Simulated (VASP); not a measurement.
# Vibrations of TaC (Tantalcarbide): a test of the settings, part 2 of 2

How far do the zone-centre frequencies of TaC (Tantalcarbide) depend on the numerical settings? The starting structure is a measured crystal structure from the Crystallography Open Database.

VASP 6.6.1.

Results so far: reference T1u 568.6 cm⁻¹; a 10×10×10 mesh T1u 570.8 cm⁻¹; a cutoff of 400 eV T1u 568.8 cm⁻¹.

### 5. Modes with a 22×22×22 mesh

Level of this step: LDA; plane waves and PAW (Ta_pv, C) (VASP).

Against step 2 the input has a 22×22×22 mesh.

INCAR reads:

```
SYSTEM = TaC
PREC = Accurate
ENCUT = 520
EDIFF = 1E-08
NELM = 100
ISMEAR = 1
SIGMA = 0.15
LREAL = .FALSE.
ALGO = Normal
GGA = CA
NBANDS = 13
LASPH = .TRUE.
LORBIT = 11
LWAVE = .FALSE.
LCHARG = .FALSE.
KPAR = 8
IBRION = 8
ISIF = 2
```

POSCAR reads:

```
TaC
1.0
    0.0000000000      2.2108155013      2.2108155013
    2.2108155013      0.0000000000      2.2108155013
    2.2108155013      2.2108155013      0.0000000000
Ta C
1 1
Direct
    0.0000000000      0.0000000000      0.0000000000
    0.5000000000      0.5000000000      0.5000000000
```

KPOINTS reads:

```
Automatic mesh
0
Gamma
22 22 22
0 0 0
```

Potentials, in the order of the species: Ta_pv and C (LDA family, release 64).

The run is started by

```bash
> mpirun -np 8 vasp_std
```

Log:

```text
[... set-up lines as in an earlier step ...]
 entering main loop
       N       E                     dE             d eps       ncg     rms          rms(c)
DAV:   1     0.783688794891E+02    0.78369E+02   -0.79418E+03  8536   0.113E+03
DAV:   2    -0.250150381515E+02   -0.10338E+03   -0.98824E+02 10178   0.298E+02
DAV:   3    -0.277652344027E+02   -0.27502E+01   -0.27223E+01 10553   0.440E+01
DAV:   4    -0.277858420607E+02   -0.20608E-01   -0.20600E-01  9431   0.408E+00
[...]
DAV:  13    -0.242897329730E+02    0.83464E-07   -0.94841E-08 10448   0.300E-03    0.386E-03
DAV:  14    -0.242897328853E+02    0.87699E-07   -0.20747E-07 10138   0.295E-03    0.428E-04
DAV:  15    -0.242897328885E+02   -0.31898E-08   -0.74312E-09  5660   0.700E-04
   1 F= -.24289733E+02 E0= -.24290070E+02  d E =0.101009E-02
 Linear response reoptimize wavefunctions to high precision
DAV:   1    -0.242897328893E+02   -0.76261E-09   -0.96004E-10  6897   0.248E-04
DAV:   2    -0.242897328893E+02   -0.12278E-10   -0.11976E-10  4709   0.848E-05
 Linear response DOF=           2
 Linear response progress:
[...]
RMM:  14    -0.166979818032E+00   -0.29938E-07   -0.52158E-08 40688   0.419E-05    0.670E-07
RMM:  15    -0.166979805790E+00    0.12242E-07   -0.34575E-08 34039   0.266E-05    0.738E-07
RMM:  16    -0.166979814751E+00   -0.89614E-08   -0.21159E-08 26465   0.175E-05    0.501E-07
 first order change of Fermi-energy   0.35553E-03
 force on displaced ion       1 direction 1 : -13.418   0.000   0.000
 Linear response progress:
  Degree of freedom:   2/  2
       N       E                     dE             d eps       ncg     rms          rms(c)
RMM:   1    -0.124548155269E+00   -0.12455E+00    0.26262E-02 47589   0.217E+00
RMM:   2    -0.119601617827E+00    0.49465E-02   -0.34433E-03 37458   0.404E-01    0.160E-01
RMM:   3    -0.119860092216E+00   -0.25847E-03   -0.92545E-04 32843   0.190E-01    0.743E-02
RMM:   4    -0.120729562927E+00   -0.86947E-03   -0.49653E-04 34595   0.132E-01    0.164E-02
[...]
RMM:  11    -0.120757621890E+00   -0.60012E-07   -0.12485E-08 41771   0.322E-05    0.191E-06
RMM:  12    -0.120757647474E+00   -0.25584E-07    0.42931E-09 41563   0.123E-05    0.725E-07
RMM:  13    -0.120757648108E+00   -0.63394E-09   -0.16929E-09 29642   0.478E-06    0.307E-07
 first order change of Fermi-energy   0.19726E-04
 force on displaced ion       2 direction 1 : -13.418   0.000   0.000
 Linear response finished
```

Elapsed: 69 s, on 8 MPI ranks of AMD EPYC 9R45, shared host; peak memory 4.6 GiB.

OUTCAR, selected parts (step 5):

```text
  Total       -0.0085292     -0.0085292     -0.0085292      0.0000000     -0.0000000      0.0000000
  in kB       -0.6323107     -0.6323107     -0.6323107      0.0000000     -0.0000000      0.0000000
  external PRESSURE =      -0.6323107 kB  Pullay stress =       0.0000000 kB

 POSITION                                       TOTAL-FORCE (eV/Angst)
 -----------------------------------------------------------------------------------
      0.00000      0.00000      0.00000        -0.000000      0.000000      0.000000
      2.21082      2.21082      2.21082         0.000000     -0.000000     -0.000000
 -----------------------------------------------------------------------------------
    total drift:                                0.000000     -0.000000     -0.000000

[... 1 part as in an earlier step ...]

[... 1 further part left out ...]
```

With a 22×22×22 mesh the mode is T1u 569.2 cm⁻¹, +0.6 cm⁻¹ from the reference.

### 6. Modes with a smearing width of 0.06 eV

Against step 2 the input has SIGMA = 0.06.

INCAR, as its differences from that of step 5:

```diff
@@ -6,3 +6,3 @@
 ISMEAR = 1
-SIGMA = 0.15
+SIGMA = 0.06
 LREAL = .FALSE.
```

POSCAR is that of step 5.

KPOINTS reads:

```
Automatic mesh
0
Gamma
18 18 18
0 0 0
```

The run is started by

```bash
> mpirun -np 8 vasp_std
```

Log:

```text
[... set-up lines as in an earlier step ...]
 entering main loop
       N       E                     dE             d eps       ncg     rms          rms(c)
DAV:   1     0.766330696230E+02    0.76633E+02   -0.79647E+03  5078   0.113E+03
DAV:   2    -0.251001298343E+02   -0.10173E+03   -0.96949E+02  6093   0.296E+02
DAV:   3    -0.277630020879E+02   -0.26629E+01   -0.26288E+01  6241   0.433E+01
DAV:   4    -0.277845069072E+02   -0.21505E-01   -0.21329E-01  5580   0.404E+00
[...]
DAV:  13    -0.242843250674E+02    0.14204E-06   -0.16513E-07  6150   0.388E-03    0.446E-03
DAV:  14    -0.242843249520E+02    0.11544E-06   -0.28081E-07  6020   0.341E-03    0.462E-04
DAV:  15    -0.242843249548E+02   -0.28469E-08   -0.81918E-09  3547   0.720E-04
   1 F= -.24284325E+02 E0= -.24284296E+02  d E =-.860127E-04
 Linear response reoptimize wavefunctions to high precision
DAV:   1    -0.242843249555E+02   -0.65074E-09   -0.10394E-09  4308   0.247E-04
DAV:   2    -0.242843249555E+02   -0.18190E-10   -0.11691E-10  2735   0.849E-05
 Linear response DOF=           2
 Linear response progress:
[...]
RMM:  18    -0.166965184180E+00    0.21528E-07   -0.76055E-09 19836   0.764E-06    0.858E-07
RMM:  19    -0.166965173494E+00    0.10685E-07   -0.48964E-09 19147   0.517E-06    0.171E-07
RMM:  20    -0.166965167793E+00    0.57009E-08   -0.31506E-09 12906   0.351E-06    0.284E-07
 first order change of Fermi-energy   0.30416E-03
 force on displaced ion       1 direction 1 : -13.431   0.000   0.000
 Linear response progress:
  Degree of freedom:   2/  2
       N       E                     dE             d eps       ncg     rms          rms(c)
RMM:   1    -0.124677754947E+00   -0.12468E+00    0.24995E-02 27293   0.217E+00
RMM:   2    -0.119600928424E+00    0.50768E-02   -0.34677E-03 21523   0.405E-01    0.160E-01
RMM:   3    -0.119859671671E+00   -0.25874E-03   -0.92560E-04 18835   0.190E-01    0.743E-02
RMM:   4    -0.120728874944E+00   -0.86920E-03   -0.49643E-04 19864   0.132E-01    0.164E-02
[...]
RMM:  11    -0.120756741172E+00   -0.66327E-07   -0.15723E-08 23708   0.308E-05    0.184E-06
RMM:  12    -0.120756764184E+00   -0.23012E-07    0.31274E-09 23913   0.111E-05    0.595E-07
RMM:  13    -0.120756765704E+00   -0.15202E-08   -0.94364E-10 15617   0.361E-06    0.311E-07
 first order change of Fermi-energy   0.61117E-04
 force on displaced ion       2 direction 1 : -13.432   0.000   0.000
 Linear response finished
```

Run time: 39 s. Hardware: 8 MPI ranks; peak memory 3 GiB.

OUTCAR, selected parts (step 6):

```text
  Total       -0.0007214     -0.0007214     -0.0007214      0.0000000      0.0000000      0.0000000
  in kB       -0.0534810     -0.0534810     -0.0534810      0.0000000      0.0000000      0.0000000
  external PRESSURE =      -0.0534810 kB  Pullay stress =       0.0000000 kB

 POSITION                                       TOTAL-FORCE (eV/Angst)
 -----------------------------------------------------------------------------------
      0.00000      0.00000      0.00000         0.000000      0.000000     -0.000000
      2.21082      2.21082      2.21082         0.000000      0.000000      0.000000
 -----------------------------------------------------------------------------------
    total drift:                                0.000000     -0.000000     -0.000000

[... 2 parts as in an earlier step ...]
```

With a smearing width of 0.06 eV the mode is T1u 569.5 cm⁻¹, +0.9 cm⁻¹ from the reference.

### 7. Modes with finite displacements

Against step 2 the input has IBRION = 6, NFREE = 2 and POTIM = 0.015 (also changed: NSW).

INCAR, as its differences from that of step 6:

```diff
@@ -6,3 +6,3 @@
 ISMEAR = 1
-SIGMA = 0.06
+SIGMA = 0.15
 LREAL = .FALSE.
@@ -16,3 +16,6 @@
 KPAR = 8
-IBRION = 8
+IBRION = 6
+NFREE = 2
+POTIM = 0.015
+NSW = 1
 ISIF = 2
```

POSCAR is that of step 6.

KPOINTS is that of step 6.

The run is started by

```bash
> mpirun -np 8 vasp_std
```

Log:

```text
[... set-up lines as in an earlier step ...]
 entering main loop
       N       E                     dE             d eps       ncg     rms          rms(c)
[... 15 cycles as in an earlier step ...]
   1 F= -.24285139E+02 E0= -.24284344E+02  d E =-.238311E-02
[...]
2 F= -.24283633E+02 E0= -.24282839E+02  d E =-.238492E-02
[...]
3 F= -.24283633E+02 E0= -.24282839E+02  d E =-.238492E-02
[...]
4 F= -.24283633E+02 E0= -.24282839E+02  d E =-.238492E-02
[...]
5 F= -.24283633E+02 E0= -.24282839E+02  d E =-.238491E-02
 Finite differences progress:
  Degree of freedom:   2/  2
  Displacement:        2/  2
  Total:               4/  4
```

The job ended after 23 s (8 MPI ranks; peak memory 2.5 GiB).

Parts of OUTCAR (step 7):

```text
  Total        0.0145579      0.0003450      0.0003450      0.0000000      0.0000000      0.0000000
  in kB        1.0792471      0.0255734      0.0255734      0.0000000      0.0000000      0.0000000
  external PRESSURE =       0.3767980 kB  Pullay stress =       0.0000000 kB

 POSITION                                       TOTAL-FORCE (eV/Angst)
 -----------------------------------------------------------------------------------
      0.00000      0.00000      0.00000        -0.200313      0.000000      0.000000
      2.19582      2.21082      2.21082         0.200313      0.000000      0.000000
 -----------------------------------------------------------------------------------
    total drift:                               -0.000017     -0.000000     -0.000000

  FREE ENERGIE OF THE ION-ELECTRON SYSTEM (eV)
  ---------------------------------------------------
  free  energy   TOTEN  =       -24.2836334991 eV

  energy  without entropy=      -24.2812485924  energy(sigma->0) =      -24.28283853

[... 2 parts as in an earlier step ...]

[... 1 further part left out ...]
[key lines of the parts left out:]
E-fermi :   8.5138
```

The last energy, forces and stress in OUTCAR belong to the last displaced cell, not to that of POSCAR.

With finite displacements the mode is T1u 567.8 cm⁻¹, -0.8 cm⁻¹ from the reference.

### 8. Comparison

```tsv
run	T1u	method	core minutes
reference	568.6	perturbation theory	5.87
a 10×10×10 mesh	570.8	perturbation theory	1.89
a cutoff of 400 eV	568.8	perturbation theory	4.13
a 22×22×22 mesh	569.2	perturbation theory	9.2
a smearing width of 0.06 eV	569.5	perturbation theory	5.2
finite displacements	567.8	finite displacements	3.07
```

Modes are in cm⁻¹, degenerate ones as one, matched between runs by symmetry and order. A number in brackets counts the listed modes of one symmetry from the lowest. The symmetry labels come from an automatic analysis and can be wrong where levels nearly coincide. Core minutes are wall time times ranks of the run shown, on a shared host.

### 9. Outcome

| Item | Value |
| --- | --- |
| T1u, reference | 568.6 cm⁻¹ |
| T1u, a 10×10×10 mesh | 570.8 cm⁻¹ |
| T1u, a cutoff of 400 eV | 568.8 cm⁻¹ |
| T1u, a 22×22×22 mesh | 569.2 cm⁻¹ |
| T1u, a smearing width of 0.06 eV | 569.5 cm⁻¹ |
| T1u, finite displacements | 567.8 cm⁻¹ |

What this shows: The largest change comes with a 10×10×10 mesh: +2.2 cm⁻¹ in T1u. On finer settings the modes change by up to +0.6 cm⁻¹ in T1u with a 22×22×22 mesh. These runs have no gap; if the crystal is a semiconductor, they miss the splitting of its polar modes and hang more on mesh and smearing. Other changes move the modes by more: +2.2 cm⁻¹ in T1u with a 10×10×10 mesh, +0.9 cm⁻¹ in T1u with a smearing width of 0.06 eV and -0.8 cm⁻¹ in T1u with finite displacements. Further runs on this material are not shown.

[Lines on the potential files, build, host, timing and source positions are cut from VASP's logs without a mark.]

[Logs are printed without paths, hosts, clocks, repeated set-up lines and the standing remarks that a program may print on its own settings, such as how far it seeks lower states.]

[Hosts, paths, dates, database ids (printed as entryN), source tags and the programs' standing remarks are cut or masked in the printed files.]
